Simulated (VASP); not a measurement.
# CeSiPt3 with PBE + U: from relaxation to properties

Aim: relax CeSiPt3 with PBE + U, compute its properties on that cell and hold them against experiment. The steps: magnetic order: ferromagnetic, magnetic order: antiferromagnetic, q = (0, 0, 1/2), magnetic order: antiferromagnetic, q = (1/2, 1/2, 1/2), magnetic order: antiferromagnetic, q = (1/2, 1/2, 0), the orders side by side, full relaxation (PBE + U), density, ELF and potential (PBE + U), band structure (PBE + U), total and projected DOS (PBE + U), vibrations at Γ (PBE + U) and ionic relaxation at fixed cell (PBE + U), changed input. The start is a computed cell from the Materials Project.

Main program and level: VASP 6.6.1; PBE, DFT+U (Ce f 7 eV), spin-polarised from a ferromagnetic start (one magnetic atom a cell); plane waves and PAW (Ce, Si, Pt), in the first sound run; inputs show where later runs differ.

Experimental background.

For CePt3Si, tetragonal CePt3B type (literature value), “Magnetic phase diagram of CePt3B1-xSix” (2012, arxiv:1210.6489) quotes earlier work: lattice constant a 4.072 Å [literature value quoted in the introduction]; lattice constant c 5.442 Å [literature value quoted in the introduction].

### 1. The starting structure

The structure is tetragonal, space group P4mm (No. 99). The conventional cell has a = 4.077 Å, b = 4.077 Å, c = 5.493 Å, α = 90.00°, β = 90.00°, γ = 90.00°. Nearest to Ce lie 4 Pt at 2.97 Å and 4 Si at 3.29 Å. Nearest to Si lie 6 Pt at 2.30 to 3.19 Å and 4 Ce at 3.29 Å. Nearest to Pt lie 2 Si at 2.39 Å. Pt has 1 Si at 2.30 Å and 4 Pt at 2.82 Å and 4 Ce at 2.97 Å nearest. Farther neighbours are not listed.

Structure file:

```cif
data_structure
_symmetry_space_group_name_H-M 'P4mm'
_symmetry_Int_Tables_number 99
_cell_length_a 4.0768
_cell_length_b 4.0768
_cell_length_c 5.4926
_cell_angle_alpha 90.000
_cell_angle_beta 90.000
_cell_angle_gamma 90.000
_cell_volume 91.29
loop_
_atom_site_label
_atom_site_type_symbol
_atom_site_symmetry_multiplicity
_atom_site_Wyckoff_symbol
_atom_site_fract_x
_atom_site_fract_y
_atom_site_fract_z
_atom_site_occupancy
Ce1 Ce 1 b 0.50000 0.50000 0.72178 1
Si1 Si 1 a 0.00000 0.00000 0.01082 1
Pt1 Pt 2 c 0.50000 0.00000 0.23775 1
Pt2 Pt 1 a 0.00000 0.00000 0.59229 1
```

### 2. Magnetic order: ferromagnetic

The properties of a magnet depend on its order, so a few collinear patterns are compared first on the cell as listed, beginning with all moments parallel. PBE, the usual starting point, adds the gradient of the density. A Hubbard U penalises fractional filling of the localised shell, which semilocal functionals favour.

INCAR

```
SYSTEM = CeSiPt3
PREC = Accurate
ENCUT = 400
EDIFF = 1E-06
NELM = 150
ISMEAR = 1
SIGMA = 0.2
LREAL = .FALSE.
ALGO = Normal
GGA = PE
NBANDS = 32
ISPIN = 2
MAGMOM = 1 0 0 0 0
LDAU = .TRUE.
LDAUTYPE = 2
LDAUL = 3 -1 -1
LDAUU = 7 0 0
LDAUJ = 0 0 0
LDAUPRINT = 1
LASPH = .TRUE.
LMAXMIX = 6
AMIX = 0.2
BMIX = 1E-04
AMIX_MAG = 0.8
BMIX_MAG = 1E-04
LORBIT = 11
LWAVE = .FALSE.
LCHARG = .FALSE.
KPAR = 8
ISIF = 2
```

POSCAR

```
CeSiPt3
1.0
    4.0768344100      0.0000000000      0.0000000000
    0.0000000000      4.0768344100      0.0000000000
    0.0000000000      0.0000000000      5.4925742800
Ce Si Pt
1 1 3
Direct
    0.5000000000      0.5000000000      0.7217771000
    0.0000000000      0.0000000000      0.0108211200
    0.5000000000      0.0000000000      0.2377544100
    0.0000000000      0.5000000000      0.2377544100
    0.0000000000      0.0000000000      0.5922929500
```

KPOINTS

```
Automatic mesh
0
Gamma
6 6 4
0 0 0
```

The projector-augmented-wave data sets are Ce, Si and Pt (PBE family, release 64).

Command:

```
mpirun -np 8 vasp_std
```

What it wrote:

```text
[banner, memory and clock lines left out]
running    8 mpi-ranks, on    1 nodes
 distrk:  each k-point on    1 cores,    8 groups
 distr:  one band on    1 cores,    1 groups

 POSCAR found type information on POSCAR CeSiPt
 POSCAR found :  3 types and       5 ions
|                                                                             |
|           W    W    AA    RRRRR   N    N  II  N    N   GGGG   !!!           |
|           W    W   A  A   R    R  NN   N  II  NN   N  G    G  !!!           |
|           W    W  A    A  R    R  N N  N  II  N N  N  G       !!!           |
|           W WW W  AAAAAA  RRRRR   N  N N  II  N  N N  G  GGG   !            |
|           WW  WW  A    A  R   R   N   NN  II  N   NN  G    G                |
|           W    W  A    A  R    R  N    N  II  N    N   GGGG   !!!           |
|                                                                             |
|     For optimal performance we recommend to set                             |
|       NCORE = 2 up to number-of-cores-per-socket                            |
|     NCORE specifies how many cores store one orbital (NPAR=cpu/NCORE).      |
|     This setting can greatly improve the performance of VASP for DFT.       |
|     The default, NCORE=1 might be grossly inefficient on modern             |
|     multi-core architectures or massively parallel machines. Do your        |
|     Unfortunately you need to use the default for GW and RPA                |
|     calculations (for HF NCORE is supported but not extensively tested      |
|     yet).                                                                   |
|                                                                             |

 LDA part: xc-table for (Slater+PW92), standard interpolation
 POSCAR, INCAR and KPOINTS ok, starting setup
 FFT: planning ... GRIDC
 FFT: planning ... GRID_SOFT
 FFT: planning ... GRID
 WAVECAR not read
 entering main loop
       N       E                     dE             d eps       ncg     rms          rms(c)
DAV:   1     0.344071362367E+03    0.34407E+03   -0.16751E+04  3848   0.129E+03
DAV:   2     0.720526662847E+01   -0.33687E+03   -0.28661E+03  4592   0.300E+02
DAV:   3    -0.346403276578E+02   -0.41846E+02   -0.39989E+02  5400   0.101E+02
DAV:   4    -0.362350309317E+02   -0.15947E+01   -0.15740E+01  6456   0.206E+01
DAV:   5    -0.363055420646E+02   -0.70511E-01   -0.70415E-01  5592   0.367E+00    0.209E+01
DAV:   6    -0.330068545023E+02    0.32987E+01   -0.89982E+00  5088   0.162E+01    0.126E+01
DAV:   7    -0.325937375630E+02    0.41312E+00   -0.40359E+00  6096   0.137E+01    0.838E+00
DAV:   8    -0.323700965070E+02    0.22364E+00   -0.17089E+00  6704   0.112E+01    0.649E+00
DAV:   9    -0.322775387659E+02    0.92558E-01   -0.33729E-01  5696   0.395E+00    0.352E+00
DAV:  10    -0.322976139503E+02   -0.20075E-01   -0.73576E-02  5952   0.124E+00    0.210E+00
DAV:  11    -0.323391748114E+02   -0.41561E-01   -0.86939E-02  5712   0.248E+00    0.306E+00
DAV:  12    -0.322746104188E+02    0.64564E-01   -0.73882E-02  5976   0.219E+00    0.825E-01
DAV:  13    -0.322868400876E+02   -0.12230E-01   -0.34221E-02  5440   0.165E+00    0.529E-01
DAV:  14    -0.322837329172E+02    0.31072E-02   -0.74796E-03  6048   0.711E-01    0.201E-01
DAV:  15    -0.322851576487E+02   -0.14247E-02   -0.14289E-03  5888   0.244E-01    0.135E-01
DAV:  16    -0.322856605123E+02   -0.50286E-03   -0.52277E-04  6416   0.156E-01    0.896E-02
DAV:  17    -0.322860737602E+02   -0.41325E-03   -0.18377E-04  6168   0.869E-02    0.119E-01
DAV:  18    -0.322861667982E+02   -0.93038E-04   -0.32409E-05  5864   0.487E-02    0.109E-01
DAV:  19    -0.322862129258E+02   -0.46128E-04   -0.26683E-04  5472   0.160E-01    0.254E-02
DAV:  20    -0.322862606263E+02   -0.47700E-04   -0.10157E-04  6984   0.683E-02    0.199E-02
DAV:  21    -0.322862596539E+02    0.97240E-06   -0.54752E-06  4712   0.165E-02
   1 F= -.32286260E+02 E0= -.32290185E+02  d E =0.117770E-01  mag=     0.0002
```

It took 27 s on 8 MPI ranks of Intel Xeon 6975P-C (Granite Rapids), shared host; peak memory 2.2 GiB.

Lines that name or quote the potential files are left out of all logs, and their timing lines are given in words.

OUTCAR, selected parts (step 2):

```text
ion  position               nearest neighbor table
   1  0.500  0.500  0.722-   5 2.97   5 2.97   5 2.97   5 2.97
   2  0.000  0.000  0.011-   5 2.30   4 2.39   3 2.39   4 2.39   3 2.39   5 3.19
   3  0.500  0.000  0.238-   2 2.39   2 2.39   5 2.82   5 2.82   4 2.88   4 2.88   4 2.88   4 2.88

  LATTYP: Found a simple tetragonal cell.
 ALAT       =     4.0768344100
 C/A-ratio  =     1.3472645017

 Subroutine GETGRP returns: Found  8 space group operations
 (whereof  8 operations were pure point group operations)

The static configuration has the point symmetry C_4v.

 Found     30 irreducible k-points:

   k-points           NKPTS =     30   k-points in BZ     NKDIM =     30   number of bands    NBANDS=     32

   dimension x,y,z NGX =    28 NGY =   28 NGZ =   36
   dimension x,y,z NGXF=    56 NGYF=   56 NGZF=   72

   ENCUT  =  400.0 eV  29.40 Ry    5.42 a.u.   6.65  6.65  8.96*2*pi/ulx,y,z

   NELECT =      46.0000    total number of electrons

 k-points in reciprocal lattice and weights: Automatic mesh
   0.00000000  0.00000000  0.00000000       0.007
   0.16666667  0.00000000  0.00000000       0.028
   0.33333333  0.00000000  0.00000000       0.028
   0.50000000  0.00000000  0.00000000       0.014
   0.16666667  0.16666667  0.00000000       0.028
   0.33333333  0.16666667  0.00000000       0.056
   0.50000000  0.16666667  0.00000000       0.028
   0.33333333  0.33333333  0.00000000       0.028
   0.50000000  0.33333333  0.00000000       0.028
[...]
0.50000000  0.33333333  0.50000000       0.028
   0.50000000  0.50000000  0.50000000       0.007

atom =   1  type =  1  l = 3

 onsite density matrix

spin component  1

  0.0600 -0.0000 -0.0498 -0.0000  0.0000 -0.0000  0.0000
 -0.0000  0.0126  0.0000  0.0000 -0.0000  0.0000 -0.0000
 -0.0498  0.0000  0.0795  0.0000 -0.0000 -0.0000  0.0000
 -0.0000  0.0000  0.0000  0.0117  0.0000 -0.0000 -0.0000
  0.0000 -0.0000 -0.0000  0.0000  0.0795 -0.0000  0.0498
 -0.0000  0.0000 -0.0000 -0.0000 -0.0000  0.0170 -0.0000
  0.0000 -0.0000  0.0000 -0.0000  0.0498 -0.0000  0.0600

spin component  2

  0.0602 -0.0000 -0.0499 -0.0000  0.0000 -0.0000  0.0000
 -0.0000  0.0126  0.0000  0.0000 -0.0000  0.0000 -0.0000
 -0.0499  0.0000  0.0795  0.0000 -0.0000 -0.0000  0.0000
 -0.0000  0.0000  0.0000  0.0117  0.0000 -0.0000 -0.0000
  0.0000 -0.0000 -0.0000  0.0000  0.0795  0.0000  0.0499
 -0.0000  0.0000 -0.0000 -0.0000  0.0000  0.0170 -0.0000
  0.0000 -0.0000  0.0000 -0.0000  0.0499 -0.0000  0.0602

 occupancies and eigenvectors

  o =  0.0117  v =  0.0000  0.0000  0.0000  0.0000  0.0000  0.0000  0.0000  0.0000  0.0000 -0.0000  1.0000 -0.0000  0.0000  0.0000      0.0000  0.0000  0.0000  0.0000  0.0000  0.0000  0.0000  0.0000  0.0000  0.0000  0.0000  0.0000  0.0000  0.0000
  o =  0.0117  v = -0.0000 -0.0000  0.0000 -1.0000  0.0000 -0.0000 -0.0000  0.0000  0.0000  0.0000  0.0000  0.0000  0.0000  0.0000      0.0000  0.0000  0.0000  0.0000  0.0000  0.0000  0.0000  0.0000  0.0000  0.0000  0.0000  0.0000  0.0000  0.0000
  o =  0.0126  v =  0.0000  0.0000  0.0000  0.0000  0.0000  0.0000  0.0000  0.0000 -1.0000 -0.0000  0.0000  0.0000  0.0000 -0.0000      0.0000  0.0000  0.0000  0.0000  0.0000  0.0000  0.0000  0.0000  0.0000  0.0000  0.0000  0.0000  0.0000  0.0000
  o =  0.0126  v =  0.0000  1.0000  0.0000 -0.0000 -0.0000  0.0000  0.0000  0.0000  0.0000  0.0000  0.0000  0.0000  0.0000  0.0000      0.0000  0.0000  0.0000  0.0000  0.0000  0.0000  0.0000  0.0000  0.0000  0.0000  0.0000  0.0000  0.0000  0.0000
  o =  0.0170  v =  0.0000  0.0000  0.0000  0.0000  0.0000  0.0000  0.0000  0.0000  0.0000 -0.0000 -0.0000  0.0000  1.0000 -0.0000      0.0000  0.0000  0.0000  0.0000  0.0000  0.0000  0.0000  0.0000  0.0000  0.0000  0.0000  0.0000  0.0000  0.0000
  o =  0.0170  v =  0.0000 -0.0000  0.0000 -0.0000 -0.0000  1.0000  0.0000  0.0000  0.0000  0.0000  0.0000  0.0000  0.0000  0.0000      0.0000  0.0000  0.0000  0.0000  0.0000  0.0000  0.0000  0.0000  0.0000  0.0000  0.0000  0.0000  0.0000  0.0000
  o =  0.0190  v =  0.0000  0.0000  0.0000  0.0000  0.0000  0.0000  0.0000 -0.7711  0.0000 -0.6368 -0.0000  0.0000 -0.0000  0.0000      0.0000  0.0000  0.0000  0.0000  0.0000  0.0000  0.0000  0.0000  0.0000  0.0000  0.0000  0.0000  0.0000  0.0000
  o =  0.0190  v =  0.0000  0.0000  0.0000  0.0000  0.0000  0.0000  0.0000  0.0000  0.0000  0.0000  0.0000  0.6368 -0.0000 -0.7711      0.0000  0.0000  0.0000  0.0000  0.0000  0.0000  0.0000  0.0000  0.0000  0.0000  0.0000  0.0000  0.0000  0.0000
  o =  0.0190  v = -0.7722  0.0000 -0.6354  0.0000 -0.0009  0.0000  0.0011  0.0000  0.0000  0.0000  0.0000  0.0000  0.0000  0.0000      0.0000  0.0000  0.0000  0.0000  0.0000  0.0000  0.0000  0.0000  0.0000  0.0000  0.0000  0.0000  0.0000  0.0000
  o =  0.0190  v =  0.0011 -0.0000  0.0009 -0.0000 -0.6354 -0.0000  0.7722  0.0000  0.0000  0.0000  0.0000  0.0000  0.0000  0.0000      0.0000  0.0000  0.0000  0.0000  0.0000  0.0000  0.0000  0.0000  0.0000  0.0000  0.0000  0.0000  0.0000  0.0000
  o =  0.1205  v =  0.6354  0.0000 -0.7722 -0.0000 -0.0000  0.0000 -0.0000  0.0000  0.0000  0.0000  0.0000  0.0000  0.0000  0.0000      0.0000  0.0000  0.0000  0.0000  0.0000  0.0000  0.0000  0.0000  0.0000  0.0000  0.0000  0.0000  0.0000  0.0000
  o =  0.1205  v =  0.0000  0.0000 -0.0000 -0.0000  0.7722  0.0000  0.6354  0.0000  0.0000  0.0000  0.0000  0.0000  0.0000  0.0000      0.0000  0.0000  0.0000  0.0000  0.0000  0.0000  0.0000  0.0000  0.0000  0.0000  0.0000  0.0000  0.0000  0.0000
  o =  0.1207  v =  0.0000  0.0000  0.0000  0.0000  0.0000  0.0000  0.0000  0.6368  0.0000 -0.7711 -0.0000  0.0000 -0.0000  0.0000      0.0000  0.0000  0.0000  0.0000  0.0000  0.0000  0.0000  0.0000  0.0000  0.0000  0.0000  0.0000  0.0000  0.0000
  o =  0.1207  v =  0.0000  0.0000  0.0000  0.0000  0.0000  0.0000  0.0000  0.0000  0.0000 -0.0000 -0.0000 -0.7711 -0.0000 -0.6368      0.0000  0.0000  0.0000  0.0000  0.0000  0.0000  0.0000  0.0000  0.0000  0.0000  0.0000  0.0000  0.0000  0.0000

 average (electrostatic) potential at core
       1 -77.0428       2 -79.6501       3 -64.5008       4 -64.5008       5 -64.5272

 E-fermi :   9.9408

 spin component 1
 k-point     1 :       0.0000    0.0000    0.0000
  band No.  band energies     occupation
    ...
     20       8.1976      1.00000
     21       8.3131      1.00000
     22       9.5404      1.00794
     23       9.8817      0.73850
     24       9.8817      0.73850
     25      10.3190     -0.01119
     26      10.3190     -0.01119
     27      10.5986     -0.00002
     28      10.9947     -0.00000
     29      11.0302     -0.00000
    ...

 k-point     2 :       0.1667    0.0000    0.0000
  band No.  band energies     occupation
    ...
     19       7.8140      1.00000
     20       8.0136      1.00000
     21       8.6345      1.00000
     22       8.6907      1.00000
     23       9.2601      1.00001
     24      10.2065     -0.03403
     25      10.2877     -0.01706
     26      10.4489     -0.00096
     27      10.6611     -0.00000
     28      10.9836     -0.00000
    ...

 k-point     3 :       0.3333    0.0000    0.0000
  band No.  band energies     occupation
    ...
     19       7.3322      1.00000
     20       7.8240      1.00000
     21       7.9228      1.00000
     22       8.5940      1.00000
     23       9.4555      1.00160
     24      10.2384     -0.02818
     25      10.3547     -0.00634
     26      10.4709     -0.00058
     27      10.7072     -0.00000
     28      10.9626     -0.00000
    ...

 k-point     4 :       0.5000    0.0000    0.0000
  band No.  band energies     occupation
    ...
     19       7.4402      1.00000
     20       7.4842      1.00000
     21       7.5720      1.00000
     22       8.6831      1.00000
     23       9.9093      0.63163
     24      10.2564     -0.02409
     25      10.2911     -0.01636
     26      10.3069     -0.01329
     27      10.7131     -0.00000
     28      10.9542     -0.00000
    ...

 k-point     5 :       0.1667    0.1667    0.0000
  band No.  band energies     occupation
    ...
     19       7.7316      1.00000
     20       7.9262      1.00000
     21       8.1484      1.00000
     22       8.8952      1.00000
     23       9.3419      1.00010
     24      10.2250     -0.03099
     25      10.2966     -0.01524
     26      10.3353     -0.00873
     27      10.7255     -0.00000
     28      10.9767     -0.00000
    ...

 k-point     6 :       0.3333    0.1667    0.0000
  band No.  band energies     occupation
    ...
     19       7.4538      1.00000
     20       7.5520      1.00000
     21       7.7929      1.00000
     22       8.9101      1.00000
     23       9.3955      1.00040
     24      10.2206     -0.03181
     25      10.3900     -0.00334
     26      10.4112     -0.00219
     27      10.7946     -0.00000
     28      10.9566     -0.00000
    ...

  Total        0.3801557      0.3801557      1.1995744      0.0000000      0.0000000      0.0000000
  in kB        6.6719072      6.6719072     21.0530817      0.0000000      0.0000000      0.0000000
  external PRESSURE =      11.4656321 kB  Pullay stress =       0.0000000 kB

  energy-cutoff  :      400.00
  volume of cell :       91.29
      direct lattice vectors                 reciprocal lattice vectors
     4.076834410  0.000000000  0.000000000     0.245288354  0.000000000  0.000000000
     0.000000000  4.076834410  0.000000000     0.000000000  0.245288354  0.000000000
     0.000000000  0.000000000  5.492574280     0.000000000  0.000000000  0.182063992

 POSITION                                       TOTAL-FORCE (eV/Angst)
 -----------------------------------------------------------------------------------
      2.03842      2.03842      3.96441         0.000000      0.000000      0.219261
      0.00000      0.00000      0.05944         0.000000     -0.000000     -0.273425
      2.03842      0.00000      1.30588         0.000000     -0.000000      0.151286
      0.00000      2.03842      1.30588         0.000000      0.000000      0.151286
      0.00000      0.00000      3.25321         0.000000     -0.000000     -0.248409
 -----------------------------------------------------------------------------------
    total drift:                                0.000000     -0.000000     -0.000644

  FREE ENERGIE OF THE ION-ELECTRON SYSTEM (eV)
  ---------------------------------------------------
  free  energy   TOTEN  =       -32.2862596539 eV

  energy  without entropy=      -32.2980366741  energy(sigma->0) =      -32.29018533

 total charge
# of ion       s       p       d       f       tot
--------------------------------------------------
    1        2.008   5.740   0.987   0.637   9.372
    2        0.739   0.904   0.000   0.000   1.643
    3        0.685   0.617   8.081   0.000   9.383
    4        0.685   0.617   8.081   0.000   9.383
    5        0.807   0.602   8.125   0.000   9.534
--------------------------------------------------
tot          4.924   8.481  25.272   0.637  39.315

 magnetization (x)
# of ion       s       p       d       f       tot
--------------------------------------------------
    1        0.000   0.000  -0.000  -0.001  -0.001
    2        0.000   0.000   0.000   0.000   0.000
    3        0.000  -0.000   0.000   0.000   0.000
    4        0.000  -0.000   0.000   0.000   0.000
    5        0.000  -0.000   0.000   0.000   0.000
--------------------------------------------------
tot          0.000  -0.000   0.000  -0.001  -0.001

[... 6 further parts left out ...]
```

The k-mesh is coarse for a metal. DFT+U on an f shell has many metastable occupations, and no search among them was made.

This step gave:

| Quantity | Value |
| --- | --- |
| SCF cycles | 21 |
| electrons | 46 |
| bands | 32 |
| irreducible k-points | 30 |
| symmetry operations | 8 |
| free energy (TOTEN) | -32.29 eV |
| energy at zero smearing | -32.29 eV |
| Fermi energy | 9.941 eV |
| pressure | 1.147 GPa |
| metallic | yes |

Spin moment in the PAW sphere by atom:

```tsv
atom	spin moment in the PAW sphere (μB)
Ce1	-0.0010
Si2	0.0000
Pt3	0.0000
Pt4	0.0000
Pt5	0.0000
```

Force by atom:

```tsv
atom	x (eV/Å)	y (eV/Å)	z (eV/Å)	size
Ce1	0.000	0.000	0.219	0.219
Si2	0.000	0.000	-0.273	0.273
Pt3	0.000	0.000	0.151	0.151
Pt4	0.000	0.000	0.151	0.151
Pt5	0.000	0.000	-0.248	0.248
```

The moments fall under 0.1 μB, and the mesh shows no gap.

(Continued in part 2 of 10.)

[Lines on the potential files, build, host, timing and source positions are cut from VASP's logs without a mark.]

[Logs are printed without paths, hosts, clocks, repeated set-up lines and the standing remarks that a program may print on its own settings, such as how far it seeks lower states.]

[Hosts, paths, dates, database ids (printed as entryN), source tags and the programs' standing remarks are cut or masked in the printed files.]

[A measured line is paired with the nearest computed mode of its activity, which favours agreement.]

[In band tables of VASP the shares of atoms and orbitals are scaled to a sum of 1 inside the atoms' spheres.]
